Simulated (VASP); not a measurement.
# YRh2 (Fd-3m) in VASP: further runs

Runs on YRh2. Level: PBEsol. Tasks: single point.

All numbers are computed with VASP 6.6.1; they aren't measurements. Logs are shortened: lines on timing, memory, paths and dates and some standing lists are left out, and cuts for length are marked.

### 1 The cell of the first run

Symmetry: Fd-3m, No. 227, cubic system. Conventional cell: a = 7.292 Å, b = 7.292 Å, c = 7.292 Å, α = 90.00°, β = 90.00°, γ = 90.00°. Y (site symmetry -43m) has 12 Rh at 3.02 Å and 4 Y at 3.16 Å within 4.0 Å. Within 3.4 Å of Rh (site symmetry -3m) lie 6 Rh at 2.58 Å and 6 Y at 3.02 Å.

### 2 Single point, PBEsol (16.15 Å³/atom)

INCAR

```
  PREC = Accurate
  ENCUT = 520
  EDIFF = 1E-7
  ISMEAR = 0
  SIGMA = 0.1
  LREAL = F
  LASPH = T
  NELM = 100
  ALGO = Fast
  ISIF = 2
  LWAVE = F
  LCHARG = F
  GGA = PS
  NBANDS = 50
```

KPOINTS

```
regular mesh
0
Gamma
  8 8 8
```

POSCAR

```
YRh2
1.0
    0.0000000000      3.6457757201      3.6457757201
    3.6457757201      0.0000000000      3.6457757201
    3.6457757201      3.6457757201      0.0000000000
Y Rh
2 4
Direct
    0.0000000000      0.0000000000      0.0000000000
    0.2500000000      0.2500000000      0.2500000000
    0.6250000000      0.6250000000      0.6250000000
    0.1250000000      0.6250000000      0.6250000000
    0.6250000000      0.6250000000      0.1250000000
    0.6250000000      0.1250000000      0.6250000000
```

Potentials or basis: VASP PAW PBE potentials, release 64 (Y_sv, Rh_pv).

Run with:

```console
cat potpaw_PBE.64/Y_sv/POTCAR potpaw_PBE.64/Rh_pv/POTCAR > POTCAR
mpirun -np 1 vasp_std > vasp.out
```

OUTCAR:

```text
PREC = Accurate
   ENCUT = 520
   EDIFF = 1E-7
   ISMEAR = 0
   LREAL = F
   LASPH = T
   NELM = 100
   ISIF = 2
   GGA = PS

 ion  position               nearest neighbor table
   1  0.000  0.000  0.000-   3 3.02   5 3.02   6 3.02   3 3.02   4 3.02   5 3.02   3 3.02   4 3.02
                             6 3.02   5 3.02   4 3.02   6 3.02   2 3.16   2 3.16   2 3.16   2 3.16
   2  0.250  0.250  0.250-   5 3.02   3 3.02   4 3.02   6 3.02   3 3.02   4 3.02   5 3.02   3 3.02
                             5 3.02   6 3.02   6 3.02   4 3.02   1 3.16   1 3.16   1 3.16   1 3.16
   3  0.625  0.625  0.625-   4 2.58   5 2.58   6 2.58   5 2.58   6 2.58   4 2.58   1 3.02   2 3.02
                             1 3.02   2 3.02   1 3.02   2 3.02
   4  0.125  0.625  0.625-   3 2.58   5 2.58   6 2.58   3 2.58   5 2.58   6 2.58   2 3.02   1 3.02
                             2 3.02   1 3.02   1 3.02   2 3.02
   5  0.625  0.625  0.125-   3 2.58   3 2.58   4 2.58   6 2.58   6 2.58   4 2.58   1 3.02   2 3.02
                             1 3.02   2 3.02   1 3.02   2 3.02
   6  0.625  0.125  0.625-   3 2.58   5 2.58   3 2.58   4 2.58   5 2.58   4 2.58   1 3.02   2 3.02
                             1 3.02   2 3.02   1 3.02   2 3.02

  LATTYP: Found a face centered cubic cell.
 ALAT       =     7.2915514402

  Lattice vectors:

 A1 = (   0.0000000000,   3.6457757201,   3.6457757201)
 A2 = (   3.6457757201,   0.0000000000,   3.6457757201)
 A3 = (   3.6457757201,   3.6457757201,   0.0000000000)

Analysis of symmetry for initial positions (statically):
=====================================================================
 Subroutine PRICEL returns:
 Original cell was already a primitive cell.

 Routine SETGRP: Setting up the symmetry group for a
 face centered cubic supercell.

 Subroutine GETGRP returns: Found 48 space group operations
 (whereof 24 operations were pure point group operations)
 out of a pool of 48 trial point group operations.

The static configuration has the point symmetry T_d .
 The point group associated with its full space group is O_h .

Analysis of symmetry for dynamics (positions and initial velocities):
=====================================================================
 Subroutine PRICEL returns:
 Original cell was already a primitive cell.

 Routine SETGRP: Setting up the symmetry group for a
 face centered cubic supercell.

 Subroutine GETGRP returns: Found 48 space group operations
 (whereof 24 operations were pure point group operations)
 out of a pool of 48 trial point group operations.

The dynamic configuration has the point symmetry T_d .
 The point group associated with its full space group is O_h .

 Subroutine INISYM returns: Found 48 space group operations
 (whereof 24 operations are pure point group operations),
 and found     1 'primitive' translations

----------------------------------------------------------------------------------------

                                     Primitive cell

  volume of cell :      96.9170

  direct lattice vectors                    reciprocal lattice vectors
     0.000000000  3.645775720  3.645775720    -0.137145024  0.137145024  0.137145024
     3.645775720  0.000000000  3.645775720     0.137145024 -0.137145024  0.137145024
     3.645775720  3.645775720  0.000000000     0.137145024  0.137145024 -0.137145024

  length of vectors
     5.155905469  5.155905469  5.155905469     0.237542150  0.237542150  0.237542150

  position of ions in fractional coordinates (direct lattice)
     0.000000000  0.000000000  0.000000000
     0.250000000  0.250000000  0.250000000
     0.625000000  0.625000000  0.625000000
     0.125000000  0.625000000  0.625000000
     0.625000000  0.625000000  0.125000000
     0.625000000  0.125000000  0.625000000

  ion indices of the primitive-cell ions
   primitive index   ion index
                 1           1
                 2           2
                 3           3
                 4           4
                 5           5
                 6           6

----------------------------------------------------------------------------------------

 KPOINTS: regular mesh

Automatic generation of k-mesh.
 Grid dimensions read from file:
 generate k-points for:    8    8    8

 Generating k-lattice:

  Cartesian coordinates                     Fractional coordinates (reciprocal lattice)
    -0.017143128  0.017143128  0.017143128     0.125000000  0.000000000  0.000000000
     0.017143128 -0.017143128  0.017143128     0.000000000  0.125000000  0.000000000
     0.017143128  0.017143128 -0.017143128     0.000000000  0.000000000  0.125000000

  Length of vectors
     0.029692769  0.029692769  0.029692769

  Shift w.r.t. Gamma in fractional coordinates (k-lattice)
     0.000000000  0.000000000  0.000000000

 Subroutine IBZKPT returns following result:
 ===========================================

 Found     29 irreducible k-points:

 Following reciprocal coordinates:
            Coordinates               Weight
  0.000000  0.000000  0.000000      1.000000
  0.125000  0.000000  0.000000      8.000000
  0.250000  0.000000  0.000000      8.000000
  0.375000  0.000000  0.000000      8.000000
  0.500000  0.000000  0.000000      4.000000
  0.125000  0.125000  0.000000      6.000000
[... 16 lines left out ...]
  0.500000  0.250000  0.125000     48.000000
 -0.375000  0.250000  0.125000     24.000000
 [... further k-points ...]
   k-points           NKPTS =     29   k-points in BZ     NKDIM =     29   number of bands    NBANDS=     50
   number of dos      NEDOS =    301   number of ions     NIONS =      6
   total plane-waves  NPLWV =  64000
   dimension x,y,z NGX =    40 NGY =   40 NGZ =   40
   dimension x,y,z NGXF=    80 NGYF=   80 NGZF=   80
   ions per type =               2   4
   NGX,Y,Z   is equivalent  to a cutoff of  12.90, 12.90, 12.90 a.u.
   NGXF,Y,Z  is equivalent  to a cutoff of  25.80, 25.80, 25.80 a.u.
 SYSTEM =  unknown system
   PREC   = accura    normal or accurate (medium, high low for compatibility)
   ISTART =      0    job   : 0-new  1-cont  2-samecut
   ICHARG =      2    charge: 1-file 2-atom 10-const
   ISPIN  =      1    spin polarized calculation?
   LNONCOLLINEAR =      F non collinear calculations
   LSORBIT =      F    spin-orbit coupling
   LASPH  =      T    aspherical Exc in radial PAW
   ENCUT  =  520.0 eV  38.22 Ry    6.18 a.u.   9.59  9.59  9.59*2*pi/ulx,y,z
   NELM   =    100;   NELMIN=  2; NELMDL= -5     # of ELM steps
   EDIFF  = 0.1E-06   stopping-criterion for ELM
   LREAL  =      F    real-space projection
   EDIFFG = 0.1E-05   stopping-criterion for IOM
   NSW    =      0    number of steps for IOM
   IBRION =     -1    ionic relax: 0-MD 1-quasi-New 2-CG
   NFREE  =      0    steps in history (QN), initial steepest desc. (CG)
   ISIF   =      2    stress and relaxation
   ISYM   =      2    0-nonsym 1-usesym 2-fastsym
   POTIM  = 0.5000    time-step for ionic-motion
   TEBEG  =    0.0;   TEEND  =   0.0 temperature during run
   PSTRESS=    0.0 pullay stress
   NELECT =      82.0000    total number of electrons
   NUPDOWN=      -1.0000    fix difference up-down
   EMIN   =  10.00;   EMAX   =-10.00  energy-range for DOS
   EFERMI =   0.00;   METHOD = LEGACY
   ISMEAR =     0;   SIGMA  =   0.10  broadening in eV -4-tet -1-fermi 0-gaus
   EFERMI_NEDOS =   21; number of points for ismear=-14 and -15
   IALGO  =     68    algorithm
   IMIX   =      4    mixing-type and parameters
     AMIX     =   0.40;   BMIX     =  1.00
     AMIX_MAG =   1.60;   BMIX_MAG =  1.00
  volume/ion in A,a.u.               =      16.15       109.00
  Fermi-wavevector in a.u.,A,eV,Ry     =   1.548387  2.926027 32.619997  2.397502
  Thomas-Fermi vector in A             =   2.653345
   LORBIT       =      0    0 simple, 1 ext, 2 COOP (PROOUT), +10 PAW based schemes
   GGA     = PS    functional components
   LHFCALC =     F    Hartree Fock is set to
   AEXX    =    0.0000 exact exchange contribution
   IVDW    =     0    specifies the selected vdW correction
   LEPSILON=     F    determine dielectric tensor
   LRPA    =     F    only Hartree local field effects (RPA)
 non-spin polarized calculation
 RMM-DIIS sequential band-by-band and
 Gauss-broadening in eV      SIGMA  =   0.10
  energy-cutoff  :      520.00
  volume of cell :       96.92
 maximum number of plane-waves:      2655
 NGX is ok and might be reduce to    40
   NGX = 19   NGY = 19   NGZ = 19

 number of electron      82.0000019 magnetization

 Free energy of the ion-electron system (eV)
  ---------------------------------------------------
  ext. energy  EPLUGINS =         0.00000000
  ---------------------------------------------------
  free energy    TOTEN  =       -50.36205911 eV

  energy without entropy =      -50.35319658  energy(sigma->0) =      -50.35762784

 E-fermi :   9.0292     XC(G=0): -12.9913

 val. band max:        9.0249002995   @ k =   0.2500   0.2500   0.0000
 cond. band min:       9.1188814174   @ k =   0.2500   0.1250   0.0000
 fundamental gap:      0.0939811179
 Fermi energy:         9.0292461710

 k-point     1 :       0.0000    0.0000    0.0000
  band No.  band energies     occupation
      1     -37.9386      2.00000
      2     -37.4312      2.00000
      3     -37.4312      2.00000
      4     -37.4312      2.00000
      5     -37.2616      2.00000
      6     -37.2616      2.00000
[... 42 lines left out ...]
     49      11.7295      0.00000
     50      11.7295      0.00000

 k-point     2 :       0.1250    0.0000    0.0000
  band No.  band energies     occupation
      1     -37.9163      2.00000
      2     -37.4268      2.00000
      3     -37.4211      2.00000
      4     -37.4211      2.00000
      5     -37.2564      2.00000
      6     -37.2564      2.00000
[... 42 lines left out ...]
     49      11.6451      0.00000
     50      12.5854      0.00000

 k-point     3 :       0.2500    0.0000    0.0000
  band No.  band energies     occupation
      1     -37.8584      2.00000
      2     -37.4098      2.00000
      3     -37.3970      2.00000
      4     -37.3970      2.00000
      5     -37.2370      2.00000
      6     -37.2370      2.00000
[... 1102 lines left out ...]
     49      11.9696      0.00000
     50      13.5316      0.00000

 k-point    24 :      -0.3750    0.2500    0.1250
  band No.  band energies     occupation
      1     -37.7036      2.00000
      2     -37.4345      2.00000
      3     -37.3214      2.00000
      4     -37.3108      2.00000
      5     -37.2373      2.00000
      6     -37.1563      2.00000
[... 42 lines left out ...]
     49      12.3133      0.00000
     50      12.7927      0.00000

 [... further k-points ...]
[... 5 lines left out ...]
  --------------------------------------------------------------------------------------
  -------------------------------------------------------------------------------------
  Total        7.3743199      7.3743199      7.3743199     -0.0000000     -0.0000000      0.0000000
  in kB      121.9081436    121.9081436    121.9081436     -0.0000000     -0.0000000      0.0000000
  external PRESSURE =     121.9081436 kB  Pullay stress =       0.0000000 kB

 VOLUME and BASIS-vectors are now :
 -----------------------------------------------------------------------------
  energy-cutoff  :      520.00
  volume of cell :       96.92
      direct lattice vectors                 reciprocal lattice vectors
     0.000000000  3.645775720  3.645775720    -0.137145024  0.137145024  0.137145024
     3.645775720  0.000000000  3.645775720     0.137145024 -0.137145024  0.137145024
     3.645775720  3.645775720  0.000000000     0.137145024  0.137145024 -0.137145024

 POSITION                                       TOTAL-FORCE (eV/Angst)
 -----------------------------------------------------------------------------------
      0.00000      0.00000      0.00000        -0.000000      0.000000     -0.000000
      1.82289      1.82289      1.82289         0.000000     -0.000000      0.000000
      4.55722      4.55722      4.55722         0.000000     -0.000000      0.000000
      4.55722      2.73433      2.73433         0.000000     -0.000000      0.000000
      2.73433      2.73433      4.55722         0.000000     -0.000000      0.000000
      2.73433      4.55722      2.73433         0.000000     -0.000000      0.000000
 -----------------------------------------------------------------------------------
    total drift:                                0.000000      0.000000      0.000000

  FREE ENERGIE OF THE ION-ELECTRON SYSTEM (eV)
  ---------------------------------------------------
  free  energy   TOTEN  =       -50.3620591091 eV

  energy  without entropy=      -50.3531965778  energy(sigma->0) =      -50.35762784
```

Run time: 1.9 min. Hardware: 1 thread of AMD EPYC 9R45 (Zen 5), shared host; peak memory 0.29 GiB.

Results:

* Free energy: -50.3621 eV
* Pressure: 12.2 GPa
* Band gap on the k mesh: zero (bands 41 and 42 overlap by 1.15 eV)

Caveat: the cell stands under pressure; the PAW data sets were made with another functional, which shifts forces and pressure a little.

(Part 1 of 3 ends here.)
